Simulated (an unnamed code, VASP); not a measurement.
# Cs3P7 (P4_1): VASP beside the unnamed code, part 2 of 2

Wanted: the spread between two codes on one cell, functional and k mesh. Of the first pair: The structure shown is the start of the unnamed-code relaxation below; VASP solves that cell, so the two are compared at the walk's first step.

VASP 6.6.1 and the unnamed code.

So far: The starting structure; the unnamed code: relaxation, PBEsol.

**3. VASP: single point, PBEsol, start cell, pair 1**

Level of this step: PBEsol; plane waves and PAW (Cs_sv, P) (VASP).

The same cell, functional, mesh and smearing now go to VASP, with its own data sets.

Lines of VASP's logs that name or quote its potential files are left out.

Contents of INCAR:

```
SYSTEM = Cs3P7
PREC = Accurate
ENCUT = 400
EDIFF = 1E-06
NELM = 120
ISMEAR = -1
SIGMA = 0.01
LREAL = Auto
ALGO = Normal
GGA = PS
NBANDS = 152
LORBIT = 11
LWAVE = .FALSE.
LCHARG = .FALSE.
ISIF = 2
LASPH = .TRUE.
GGA_COMPAT = .FALSE.
EFERMI = MIDGAP
KPAR = 4
```

Contents of POSCAR:

```
Cs3P7
1.0
    9.1616910000      0.0000000000      0.0000000000
    0.0000000000      9.1616910000      0.0000000000
    0.0000000000      0.0000000000     16.8481400000
Cs P
12 28
Direct
    0.7429003554      0.3787466746      0.0003437768
    0.6212534345      0.7429003554      0.2503437768
    0.3787466746      0.2570997538      0.7503437768
    0.2570997538      0.6212534345      0.5003437768
    0.4139352113      0.7337890462      0.8375576621
    0.2662110630      0.4139352113      0.0875576622
    0.7337890462      0.5860648978      0.5875576621
    0.5860648978      0.2662110630      0.3375576622
    0.0192963832      0.8302091830      0.9979571780
    0.1697909262      0.0192963832      0.2479571781
    0.8302091830      0.9807037260      0.7479571781
    0.9807037260      0.1697909262      0.4979571781
    0.7890251374      0.6028625610      0.8106364857
    0.3971375481      0.7890251374      0.0606364857
    0.6028625610      0.2109749718      0.5606364857
    0.2109749718      0.3971375481      0.3106364857
    0.4423115231      0.0923694654      0.9445143352
    0.9076306438      0.4423115231      0.1945143352
    0.0923694654      0.5576885860      0.6945143351
    0.5576885860      0.9076306438      0.4445143352
    0.1050908615      0.4796098231      0.8903774690
    0.5203902860      0.1050908615      0.1403774690
    0.4796098231      0.8949092476      0.6403774690
    0.8949092476      0.5203902860      0.3903774690
    0.3545416998      0.0233962813      0.0585393402
    0.9766038279      0.3545416998      0.3085393402
    0.0233962813      0.6454584094      0.8085393402
    0.6454584094      0.9766038279      0.5585393402
    0.6224077520      0.7945334000      0.0321550777
    0.2054667092      0.6224077520      0.2821550777
    0.7945334000      0.3775923572      0.7821550776
    0.3775923572      0.2054667092      0.5321550776
    0.9961376672      0.3474233632      0.7050740913
    0.6525767460      0.9961376672      0.9550740913
    0.3474233632      0.0038624420      0.4550740913
    0.0038624420      0.6525767460      0.2050740913
    0.0065837737      0.2933948002      0.8380427157
    0.7066053090      0.0065837737      0.0880427157
    0.2933948002      0.9934163354      0.5880427157
    0.9934163354      0.7066053090      0.3380427157
```

Contents of KPOINTS:

```
Automatic mesh
0
Gamma
3 3 2
0 0 0
```

The projector-augmented-wave data sets are Cs_sv and P (PBE family, release 64).

The run is started by

```bash
mpirun -np 4 vasp_std
```

Numbers of over 12 decimals in the logs are rounded to 6 here.

What it wrote:

```text
[banner, memory and clock lines left out]
running    4 mpi-ranks, on    1 nodes
[...]
|                                                                             |
|               ----> ADVICE to this user running VASP <----                  |
|                                                                             |
|     You enforced a specific xc type in the INCAR file but a different       |
|     [... a line on the potential file left out ...]
|     I HOPE YOU KNOW WHAT YOU ARE DOING!                                     |
|                                                                             |

 LDA part: xc-table for (Slater+PW92), standard interpolation
 POSCAR, INCAR and KPOINTS ok, starting setup
[...]
entering main loop
       N       E                     dE             d eps       ncg     rms          rms(c)
DAV:   1     0.138201078170E+04    0.13820E+04   -0.84360E+04  1824   0.109E+03
DAV:   2    -0.433974513893E+02   -0.14254E+04   -0.13903E+04  2360   0.214E+02
DAV:   3    -0.193695108908E+03   -0.15030E+03   -0.14948E+03  2096   0.747E+01
DAV:   4    -0.197438489581E+03   -0.37434E+01   -0.37229E+01  2264   0.137E+01
[...]
DAV:  17    -0.190468651863E+03   -0.24089E-05   -0.26905E-06  1616   0.283E-03    0.346E-03
DAV:  18    -0.190468653096E+03   -0.12323E-05   -0.19574E-06  1536   0.253E-03    0.132E-03
DAV:  19    -0.190468653059E+03    0.36365E-07   -0.20152E-07  1360   0.869E-04
   1 F= -.19046865E+03 E0= -.19046865E+03  d E =0.000000E+00
```

Hardware: 4 MPI ranks of Intel Xeon Platinum 8375C at 2.90GHz (Ice Lake), shared host.

OUTCAR, selected parts (step 3):

```text
  Total       -2.2551559     -2.2551559     -4.5351261      0.0000000      0.0000000      0.0000000
  in kB       -2.5549588     -2.5549588     -5.1380308      0.0000000      0.0000000      0.0000000
  external PRESSURE =      -3.4159828 kB  Pullay stress =       0.0000000 kB

 POSITION                                       TOTAL-FORCE (eV/Angst)
 -----------------------------------------------------------------------------------
      6.80622      3.46996      0.00579         0.036359     -0.045167     -0.030645
      5.69173      6.80622      4.21783         0.045167      0.036359     -0.030645
      3.46996      2.35547     12.64190        -0.045167     -0.036359     -0.030645
      2.35547      5.69173      8.42986        -0.036359      0.045167     -0.030645
      3.79235      6.72275     14.11129         0.025133      0.042904      0.035145
      2.43894      3.79235      1.47518        -0.042904      0.025133      0.035145
      6.72275      5.36935      9.89925         0.042904     -0.025133      0.035145
      5.36935      2.43894      5.68722        -0.025133     -0.042904      0.035145
      0.17679      7.60612     16.81372        -0.011095     -0.031235      0.013757
      1.55557      0.17679      4.17762         0.031235     -0.011095      0.013757
      7.60612      8.98490     12.60169        -0.031235      0.011095      0.013757
      8.98490      1.55557      8.38965         0.011095      0.031235      0.013757
      7.22880      5.52324     13.65772        -0.094939      0.163163      0.031890
      3.63845      7.22880      1.02161        -0.163163     -0.094939      0.031890
[...]
-----------------------------------------------------------------------------------
    total drift:                                0.000005      0.000004     -0.003493

  FREE ENERGIE OF THE ION-ELECTRON SYSTEM (eV)
  ---------------------------------------------------
  free  energy   TOTEN  =      -190.4686530592 eV

  energy  without entropy=     -190.4686530592  energy(sigma->0) =     -190.46865306

[... 3 further parts left out ...]
[key lines of the parts left out:]
E-fermi :   2.7780
```

The run ends at a pressure of -0.34 GPa, with forces up to 0.19 eV/Å.

**4. Differences**

Known differences besides the potentials themselves: the cutoff is 420 eV in the unnamed code and 400 eV in VASP (PREC = Accurate, projectors in real space); the unnamed code makes its cores anew for this functional, VASP keeps those of its PBE data sets. Total energies have different zeros and are not compared.

Forces on 10 of the 40 atoms, those with the largest forces and the largest differences (eV/Å; atoms numbered as in POSCAR):

| atom | unnamed code x, y, z | VASP x, y, z |
| --- | --- | --- |
| P13 | -0.106, 0.177, 0.034 | -0.095, 0.163, 0.032 |
| P14 | -0.177, -0.106, 0.034 | -0.163, -0.095, 0.032 |
| P15 | 0.177, 0.106, 0.034 | 0.163, 0.095, 0.032 |
| P16 | 0.106, -0.177, 0.034 | 0.095, -0.163, 0.032 |
| P30 | 0.137, 0.136, -0.026 | 0.109, 0.129, -0.026 |
| P31 | -0.137, -0.136, -0.026 | -0.109, -0.129, -0.026 |
| P32 | -0.136, 0.137, -0.026 | -0.129, 0.109, -0.026 |
| P34 | 0.141, 0.007, -0.112 | 0.129, -0.001, -0.086 |
| P35 | -0.141, -0.007, -0.112 | -0.129, 0.001, -0.086 |
| P36 | -0.007, 0.141, -0.112 | 0.001, 0.129, -0.086 |

The forces differ by 11 meV/Å r.m.s., which is 13.7 % of the r.m.s. force of 0.081 eV/Å (both taken over all components).

**5. The unnamed code: relaxation, PBEsol**

This run makes the geometry at which the two programs are then compared. The cell compared in this pair holds 1343.57 Å³, against 1414.18 Å³ for the pair before.

The structure compared here is the end of the unnamed-code relaxation.

This is the run of step 2 again, met here at its other cell.

**6. VASP: single point, PBEsol, relaxed cell, pair 2**

The same cell, functional, mesh and smearing now go to VASP, with its own data sets.

Changes to INCAR since step 3:

```diff
@@ -2,3 +2,3 @@
 PREC = Accurate
-ENCUT = 400
+ENCUT = 500
 EDIFF = 1E-06
```

Contents of POSCAR:

```
Cs3P7
1.0
    9.0144386899      0.0000000000      0.0000000000
    0.0000000000      9.0144386899      0.0000000000
    0.0000000000      0.0000000000     16.5342019782
Cs P
12 28
Direct
    0.7433674576      0.3755322929      0.9992064932
    0.6244677071      0.7433674576      0.2492064932
    0.3755322929      0.2566325424      0.7492064932
    0.2566325424      0.6244677071      0.4992064932
    0.4138477483      0.7350733493      0.8389418810
    0.2649266507      0.4138477483      0.0889418810
    0.7350733493      0.5861522517      0.5889418810
    0.5861522517      0.2649266507      0.3389418810
    0.0177698260      0.8292338017      0.9983335888
    0.1707661983      0.0177698260      0.2483335888
    0.8292338017      0.9822301740      0.7483335888
    0.9822301740      0.1707661983      0.4983335888
    0.7854858079      0.6069741155      0.8114327916
    0.3930258845      0.7854858079      0.0614327916
    0.6069741155      0.2145141921      0.5614327916
    0.2145141921      0.3930258845      0.3114327916
    0.4395375156      0.0944583414      0.9424645690
    0.9055416586      0.4395375156      0.1924645690
    0.0944583414      0.5604624844      0.6924645690
    0.5604624844      0.9055416586      0.4424645690
    0.1072309177      0.4809391877      0.8922462392
    0.5190608123      0.1072309177      0.1422462392
    0.4809391877      0.8927690823      0.6422462392
    0.8927690823      0.5190608123      0.3922462392
    0.3502567617      0.0241322030      0.0587660996
    0.9758677970      0.3502567617      0.3087660996
    0.0241322030      0.6497432383      0.8087660996
    0.6497432383      0.9758677970      0.5587660996
    0.6227792669      0.7900632724      0.0318161513
    0.2099367276      0.6227792669      0.2818161513
    0.7900632724      0.3772207331      0.7818161513
    0.3772207331      0.2099367276      0.5318161513
    0.9957447507      0.3462138208      0.7031122677
    0.6537861792      0.9957447507      0.9531122677
    0.3462138208      0.0042552493      0.4531122677
    0.0042552493      0.6537861792      0.2031122677
    0.0062209056      0.2910874249      0.8388779186
    0.7089125751      0.0062209056      0.0888779186
    0.2910874249      0.9937790944      0.5888779186
    0.9937790944      0.7089125751      0.3388779186
```

KPOINTS is that of step 3.

The run is started by

```bash
mpirun -np 4 vasp_std
```

What it wrote:

```text
[banner, memory and clock lines left out]
running    4 mpi-ranks, on    1 nodes
[...]
[... a notice as in an earlier step ...]

 LDA part: xc-table for (Slater+PW92), standard interpolation
 POSCAR, INCAR and KPOINTS ok, starting setup
[...]
entering main loop
       N       E                     dE             d eps       ncg     rms          rms(c)
DAV:   1     0.150481154254E+04    0.15048E+04   -0.96163E+04  1824   0.131E+03
DAV:   2    -0.265652948553E+02   -0.15314E+04   -0.14891E+04  2352   0.228E+02
DAV:   3    -0.192771136340E+03   -0.16621E+03   -0.16523E+03  2128   0.795E+01
DAV:   4    -0.196977353675E+03   -0.42062E+01   -0.41824E+01  2240   0.147E+01
[...]
DAV:  16    -0.190632078585E+03   -0.19749E-04   -0.26380E-05  1992   0.916E-03    0.391E-03
DAV:  17    -0.190632080873E+03   -0.22883E-05   -0.27486E-06  1720   0.281E-03    0.316E-03
DAV:  18    -0.190632081519E+03   -0.64527E-06   -0.10085E-06  1328   0.199E-03
   1 F= -.19063208E+03 E0= -.19063208E+03  d E =0.000000E+00
```

OUTCAR, selected parts (step 6):

```text
  Total       -0.3089771     -0.3089771     -0.1524696      0.0000002      0.0000000      0.0000000
  in kB       -0.3684481     -0.3684481     -0.1818165      0.0000003      0.0000000      0.0000000
  external PRESSURE =      -0.3062375 kB  Pullay stress =       0.0000000 kB

 POSITION                                       TOTAL-FORCE (eV/Angst)
 -----------------------------------------------------------------------------------
      6.70104      3.38521     16.52108        -0.002485      0.003374      0.002494
      5.62923      6.70104      4.12043        -0.003374     -0.002485      0.002494
      3.38521      2.31340     12.38753         0.003374      0.002485      0.002494
      2.31340      5.62923      8.25398         0.002485     -0.003374      0.002494
      3.73061      6.62627     13.87123         0.000048     -0.002133     -0.002328
      2.38817      3.73061      1.47058         0.002133      0.000048     -0.002328
      6.62627      5.28383      9.73768        -0.002133     -0.000048     -0.002328
      5.28383      2.38817      5.60413        -0.000048      0.002133     -0.002328
      0.16019      7.47508     16.50665        -0.000915      0.000594     -0.001353
      1.53936      0.16019      4.10600        -0.000594     -0.000915     -0.001353
      7.47508      8.85425     12.37310         0.000594      0.000915     -0.001353
      8.85425      1.53936      8.23955         0.000915     -0.000594     -0.001353
      7.08071      5.47153     13.41639         0.017825     -0.010557      0.000982
      3.54291      7.08071      1.01574         0.010557      0.017825      0.000982
[...]
-----------------------------------------------------------------------------------
    total drift:                                0.000000     -0.000000      0.015222

  FREE ENERGIE OF THE ION-ELECTRON SYSTEM (eV)
  ---------------------------------------------------
  free  energy   TOTEN  =      -190.6320815188 eV

  energy  without entropy=     -190.6320815188  energy(sigma->0) =     -190.63208152

[... 1 part as in an earlier step ...]

[... 2 further parts left out ...]
[key lines of the parts left out:]
E-fermi :   3.0177
```

The run ends at a pressure of -0.03 GPa, with forces up to 0.033 eV/Å.

**7. Differences**

What differs besides the data sets and the points named for the pairs above, as far as they apply: the cutoff is 420 eV in the unnamed code and 500 eV in VASP (PREC = Accurate, projectors in real space); the unnamed code's pressure holds a Pulay correction, VASP's none. Total energies have different zeros and are not compared.

The two programs side by side:

| quantity | unnamed code | VASP | difference |
| --- | --- | --- | --- |
| pressure (GPa) | -0.01 | -0.03 | +0.02 |
| gap on the k mesh (eV) | 2.392 | 2.391 | +0.001 |

The largest component of a force difference here is 33 meV/Å. A gap on the mesh is an upper bound, since the band edges may lie between its points.

**8. What came out**

```json
{"r.m.s. force difference (single point, PBEsol, start cell, pair 1)": "11 meV/Å", "r.m.s. force difference (single point, PBEsol, relaxed cell, pair 2)": "12 meV/Å"}
```

What this shows: The r.m.s. force difference is 12 meV/Å (single point, PBEsol, relaxed cell, pair 2), at about the 12 meV/Å picked in this series as the mark of a large difference. What causes the difference of the single point, PBEsol, relaxed cell, pair 2 pair stays open here. Such differences can come from data sets, numerical settings and the points named under the comparisons, not from the functional's error against experiment.

[Lines on the potential files, build, host, timing and source positions are cut from VASP's logs without a mark.]

[Logs are printed without paths, hosts, clocks, repeated set-up lines and the standing remarks that a program may print on its own settings, such as how far it seeks lower states.]

[Hosts, paths, dates, database ids (printed as entryN), source tags and the programs' standing remarks are cut or masked in the printed files.]

[VASP runs that did not converge can be left out without a line of their own.]
